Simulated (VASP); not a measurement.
# LiZn3 (Fm-3m) in VASP: single point with PBEsol

Aim: the single point of LiZn3 with PBEsol.

Program: VASP 6.6.1. These are calculated values, not measurements. Logs are shortened: lines on timing, memory, paths and dates and some standing lists are left out, and cuts for length are marked.

## (1) The cell of the first run

Symmetry: Fm-3m, No. 225, cubic system. The conventional cell has a = 6.022 Å, b = 6.022 Å, c = 6.022 Å, α = 90.00°, β = 90.00°, γ = 90.00°. Within 3.4 Å of Li (site symmetry m-3m) lie 14 Zn at 2.61 to 3.01 Å. Within 3.4 Å of Zn (site symmetry -43m) lie 4 Li at 2.61 Å and 10 Zn at 2.61 to 3.01 Å. Within 3.4 Å of Zn (site symmetry m-3m) lie 8 Zn at 2.61 Å and 6 Li at 3.01 Å.

## (2) Single point, PBEsol

INCAR reads:

```
PREC = Accurate
ENCUT = 750
EDIFF = 1E-6
ISMEAR = 1
SIGMA = 0.1
LREAL = F
LASPH = T
NELM = 120
ALGO = Normal
ISIF = 2
LWAVE = F
LCHARG = F
GGA = PS
NBANDS = 49
GGA_COMPAT = F
```

KPOINTS reads:

```
Automatic mesh
0
Gamma
  3 6 6
```

POSCAR reads:

```
LiZn3
1.0
    0.0000000000      6.0222220000      6.0222220000
    3.0111110000      0.0000000000      3.0111110000
    3.0111110000      3.0111110000      0.0000000000
Li Zn
2 6
Direct
    0.0000000000      0.0000000000      0.0000000000
    0.5000000000      0.0000000000      0.0000000000
    0.1250000000      0.2500000000      0.2500000000
    0.3750000000      0.7500000000      0.7500000000
    0.2500000000      0.5000000000      0.5000000000
    0.6250000000      0.2500000000      0.2500000000
    0.8750000000      0.7500000000      0.7500000000
    0.7500000000      0.5000000000      0.5000000000
```

Potentials or basis: VASP PAW PBE potentials, release 64 (Li_sv, Zn).

Command:

```bash
$ cat potpaw_PBE.64/Li_sv/POTCAR potpaw_PBE.64/Zn/POTCAR > POTCAR
$ mpirun -np 1 vasp_std > vasp.out
```

OUTCAR:

```text
PREC = Accurate
   ENCUT = 750
   EDIFF = 1E-6
   ISMEAR = 1
   LREAL = F
   LASPH = T
   NELM = 120
   ISIF = 2
   GGA = PS

 ion  position               nearest neighbor table
   1  0.000  0.000  0.000-   3 2.61   7 2.61   7 2.61   4 2.61   6 2.61   7 2.61   3 2.61   3 2.61

   2  0.500  0.000  0.000-   4 2.61   6 2.61   3 2.61   4 2.61   4 2.61   7 2.61   6 2.61   6 2.61

   3  0.125  0.250  0.250-   1 2.61   5 2.61   1 2.61   2 2.61   1 2.61   8 2.61   5 2.61   5 2.61
                             7 3.01   7 3.01   4 3.01   4 3.01   7 3.01   4 3.01
   4  0.375  0.750  0.750-   2 2.61   5 2.61   1 2.61   5 2.61   5 2.61   8 2.61   2 2.61   2 2.61
                             3 3.01   6 3.01   3 3.01   3 3.01   6 3.01   6 3.01
   5  0.250  0.500  0.500-   3 2.61   4 2.61   3 2.61   3 2.61   6 2.61   7 2.61   4 2.61   4 2.61

   6  0.625  0.250  0.250-   2 2.61   8 2.61   1 2.61   2 2.61   5 2.61   2 2.61   8 2.61   8 2.61
                             7 3.01   4 3.01   4 3.01   7 3.01   4 3.01   7 3.01
   7  0.875  0.750  0.750-   1 2.61   8 2.61   8 2.61   2 2.61   5 2.61   8 2.61   1 2.61   1 2.61
                             3 3.01   6 3.01   6 3.01   3 3.01   6 3.01   3 3.01
   8  0.750  0.500  0.500-   6 2.61   7 2.61   3 2.61   4 2.61   6 2.61   6 2.61   7 2.61   7 2.61

  LATTYP: Found a trigonal (rhomboedric) cell.
 ALAT       =     7.3756855089
 COS(alpha) =     0.8333333333

  Lattice vectors:

 A1 = (   3.0111110000,  -3.0111110000,  -6.0222220000)
 A2 = (   6.0222220000,  -3.0111110000,  -3.0111110000)
 A3 = (   3.0111110000,  -6.0222220000,  -3.0111110000)

Analysis of symmetry for initial positions (statically):
=====================================================================
 Subroutine PRICEL returns following result:

  LATTYP: Found a face centered cubic cell.
 ALAT       =     6.0222220000

  Lattice vectors:

 A1 = (   0.0000000000,   3.0111110000,   3.0111110000)
 A2 = (   3.0111110000,   0.0000000000,   3.0111110000)
 A3 = (   3.0111110000,   3.0111110000,   0.0000000000)

   2 primitive cells build up your supercell.

 Routine SETGRP: Setting up the symmetry group for a
 trigonal (rhombohedral) supercell.

 Subroutine GETGRP returns: Found 12 space group operations
 (whereof 12 operations were pure point group operations)
 out of a pool of 12 trial point group operations.

The static configuration has the point symmetry D_3d.

Analysis of symmetry for dynamics (positions and initial velocities):
=====================================================================
 Subroutine PRICEL returns following result:

  LATTYP: Found a face centered cubic cell.
 ALAT       =     6.0222220000

  Lattice vectors:

 A1 = (   0.0000000000,   3.0111110000,   3.0111110000)
 A2 = (   3.0111110000,   0.0000000000,   3.0111110000)
 A3 = (   3.0111110000,   3.0111110000,   0.0000000000)

   2 primitive cells build up your supercell.

 Routine SETGRP: Setting up the symmetry group for a
 trigonal (rhombohedral) supercell.

 Subroutine GETGRP returns: Found 12 space group operations
 (whereof 12 operations were pure point group operations)
 out of a pool of 12 trial point group operations.

The dynamic configuration has the point symmetry D_3d.

 Subroutine INISYM returns: Found 12 space group operations
 (whereof 12 operations are pure point group operations),
 and found     2 'primitive' translations

----------------------------------------------------------------------------------------

                                     Primitive cell

  volume of cell :      54.6022

  direct lattice vectors                    reciprocal lattice vectors
     0.000000000  3.011111000  3.011111000    -0.166051667  0.166051667  0.166051667
     3.011111000  0.000000000  3.011111000     0.166051667 -0.166051667  0.166051667
     3.011111000  3.011111000  0.000000000     0.166051667  0.166051667 -0.166051667

[... 40 lines left out ...]
|           W    W   A  A   R    R  NN   N  II  NN   N  G    G  !!!           |
|           W    W  A    A  R    R  N N  N  II  N N  N  G       !!!           |
|           W WW W  AAAAAA  RRRRR   N  N N  II  N  N N  G  GGG   !            |
|           WW  WW  A    A  R   R   N   NN  II  N   NN  G    G                |
|           W    W  A    A  R    R  N    N  II  N    N   GGGG   !!!           |
|                                                                             |
|     Your reciprocal lattice and k-lattice belong to different lattice       |
|     classes:                                                                |
|                                                                             |
|        The reciprocal lattice is rhombohedral (trigonal),                   |
|        whereas your k-lattice is body-centered cubic.                       |
|                                                                             |
|     Results are often still useful ...                                      |
|                                                                             |
 -----------------------------------------------------------------------------

 Subroutine IBZKPT returns following result:
 ===========================================

 Found     16 irreducible k-points:

 Following reciprocal coordinates:
            Coordinates               Weight
  0.000000  0.000000  0.000000      1.000000
  0.333333  0.000000  0.000000      2.000000
  0.000000  0.166667  0.000000      6.000000
  0.333333  0.166667  0.000000      6.000000
 -0.333333  0.166667  0.000000      6.000000
  0.000000  0.333333  0.000000      6.000000
[... 8 lines left out ...]
 -0.333333  0.500000  0.166667     12.000000
  0.000000 -0.333333  0.333333      6.000000
   k-points           NKPTS =     16   k-points in BZ     NKDIM =     16   number of bands    NBANDS=     49
   number of dos      NEDOS =    301   number of ions     NIONS =      8
   total plane-waves  NPLWV = 128000
   dimension x,y,z NGX =    80 NGY =   40 NGZ =   40
   dimension x,y,z NGXF=   160 NGYF=   80 NGZF=   80
   ions per type =               2   6
   NGX,Y,Z   is equivalent  to a cutoff of  15.62, 15.62, 15.62 a.u.
   NGXF,Y,Z  is equivalent  to a cutoff of  31.23, 31.23, 31.23 a.u.
 SYSTEM =  unknown system
   PREC   = accura    normal or accurate (medium, high low for compatibility)
   ISTART =      0    job   : 0-new  1-cont  2-samecut
   ICHARG =      2    charge: 1-file 2-atom 10-const
   ISPIN  =      1    spin polarized calculation?
   LNONCOLLINEAR =      F non collinear calculations
   LSORBIT =      F    spin-orbit coupling
   LASPH  =      T    aspherical Exc in radial PAW
   ENCUT  =  750.0 eV  55.12 Ry    7.42 a.u.  19.02  9.51  9.51*2*pi/ulx,y,z
   NELM   =    120;   NELMIN=  2; NELMDL= -5     # of ELM steps
   EDIFF  = 0.1E-05   stopping-criterion for ELM
   LREAL  =      F    real-space projection
   EDIFFG = 0.1E-04   stopping-criterion for IOM
   NSW    =      0    number of steps for IOM
   IBRION =     -1    ionic relax: 0-MD 1-quasi-New 2-CG
   NFREE  =      0    steps in history (QN), initial steepest desc. (CG)
   ISIF   =      2    stress and relaxation
   ISYM   =      2    0-nonsym 1-usesym 2-fastsym
   POTIM  = 0.5000    time-step for ionic-motion
   TEBEG  =    0.0;   TEEND  =   0.0 temperature during run
   PSTRESS=    0.0 pullay stress
   NELECT =      78.0000    total number of electrons
   NUPDOWN=      -1.0000    fix difference up-down
   EMIN   =  10.00;   EMAX   =-10.00  energy-range for DOS
   EFERMI =   0.00;   METHOD = LEGACY
   ISMEAR =     1;   SIGMA  =   0.10  broadening in eV -4-tet -1-fermi 0-gaus
   EFERMI_NEDOS =   21; number of points for ismear=-14 and -15
   IALGO  =     38    algorithm
   IMIX   =      4    mixing-type and parameters
     AMIX     =   0.40;   BMIX     =  1.00
     AMIX_MAG =   1.60;   BMIX_MAG =  1.00
  volume/ion in A,a.u.               =      13.65        92.12
  Fermi-wavevector in a.u.,A,eV,Ry     =   1.463388  2.765403 29.136952  2.141506
  Thomas-Fermi vector in A             =   2.579489
   LORBIT       =      0    0 simple, 1 ext, 2 COOP (PROOUT), +10 PAW based schemes
   GGA     = PS    functional components
   LHFCALC =     F    Hartree Fock is set to
   AEXX    =    0.0000 exact exchange contribution
   IVDW    =     0    specifies the selected vdW correction
   LEPSILON=     F    determine dielectric tensor
   LRPA    =     F    only Hartree local field effects (RPA)
 non-spin polarized calculation
 Methfessel and Paxton  Order N= 1 SIGMA  =   0.10
  energy-cutoff  :      750.00
  volume of cell :      109.20
 maximum number of plane-waves:      5173
 NGX is ok and might be reduce to    80
   NGX = 39   NGY = 19   NGZ = 19

 number of electron      77.9999993 magnetization

 Free energy of the ion-electron system (eV)
  ---------------------------------------------------
  ext. energy  EPLUGINS =         0.00000000
  ---------------------------------------------------
  free energy    TOTEN  =       -14.73908903 eV

  energy without entropy =      -14.73914445  energy(sigma->0) =      -14.73910750

 E-fermi :   2.9216     XC(G=0): -11.2957

 val. band max:        2.7640736225   @ k =   0.3333   0.5000   0.0000
 cond. band min:       2.9704130101   @ k =   0.3333   0.3333   0.0000
 fundamental gap:      0.2063393877
 Fermi energy:         2.9216067793

 k-point     1 :       0.0000    0.0000    0.0000
  band No.  band energies     occupation
      1     -42.3384      2.00000
      2     -42.3379      2.00000
      3      -6.6628      2.00000
      4      -5.1011      2.00000
      5      -5.0737      2.00000
      6      -5.0737      2.00000
[... 821 lines left out ...]
     48       9.9099      0.00000
     49      10.0401      0.00000

------------------------ aborting loop because EDIFF is reached ----------------------------------------

  FORCE on cell =-STRESS in cart. coord.  units (eV):
  Direction    XX          YY          ZZ          XY          YZ          ZX
  --------------------------------------------------------------------------------------
  -------------------------------------------------------------------------------------
  Total       -0.5318569     -0.5318569     -0.5318569      0.0000433     -0.0000433      0.0000433
  in kB       -7.8030628     -7.8030628     -7.8030628      0.0006348     -0.0006348      0.0006348
  external PRESSURE =      -7.8030628 kB  Pullay stress =       0.0000000 kB

 VOLUME and BASIS-vectors are now :
 -----------------------------------------------------------------------------
  energy-cutoff  :      750.00
  volume of cell :      109.20
      direct lattice vectors                 reciprocal lattice vectors
     0.000000000  6.022222000  6.022222000    -0.083025833  0.083025833  0.083025833
     3.011111000  0.000000000  3.011111000     0.166051667 -0.166051667  0.166051667
     3.011111000  3.011111000  0.000000000     0.166051667  0.166051667 -0.166051667

 POSITION                                       TOTAL-FORCE (eV/Angst)
 -----------------------------------------------------------------------------------
      0.00000      0.00000      0.00000         0.000000      0.000000      0.000000
      0.00000      3.01111      3.01111         0.000000      0.000000      0.000000
      1.50556      1.50556      1.50556         0.000003     -0.000003     -0.000003
      4.51667      4.51667      4.51667        -0.000003      0.000003      0.000003
      3.01111      3.01111      3.01111         0.000000      0.000000      0.000000
      1.50556      4.51667      4.51667         0.000003     -0.000003     -0.000003
      4.51667      7.52778      7.52778        -0.000003      0.000003      0.000003
      3.01111      6.02222      6.02222         0.000000      0.000000      0.000000
 -----------------------------------------------------------------------------------
    total drift:                                0.000000      0.000000      0.000000

  FREE ENERGIE OF THE ION-ELECTRON SYSTEM (eV)
  ---------------------------------------------------
  free  energy   TOTEN  =       -14.7390890258 eV

  energy  without entropy=      -14.7391444506  energy(sigma->0) =      -14.73910750
```

It took 8.8 min on 1 thread of Intel Xeon 8259CL, shared host; peak memory 0.4 GiB.

Results:

```yaml
Free_energy: -14.7391 eV
Pressure: -0.8 GPa
Band_gap_on_the_k_mesh: zero (bands 39 and 40 overlap by 3.37 eV)
```

Caveat: the PAW data sets were made with another functional, which shifts forces and pressure a little.

The gap in the log of VASP goes by the Fermi energy; the results here count the filled bands.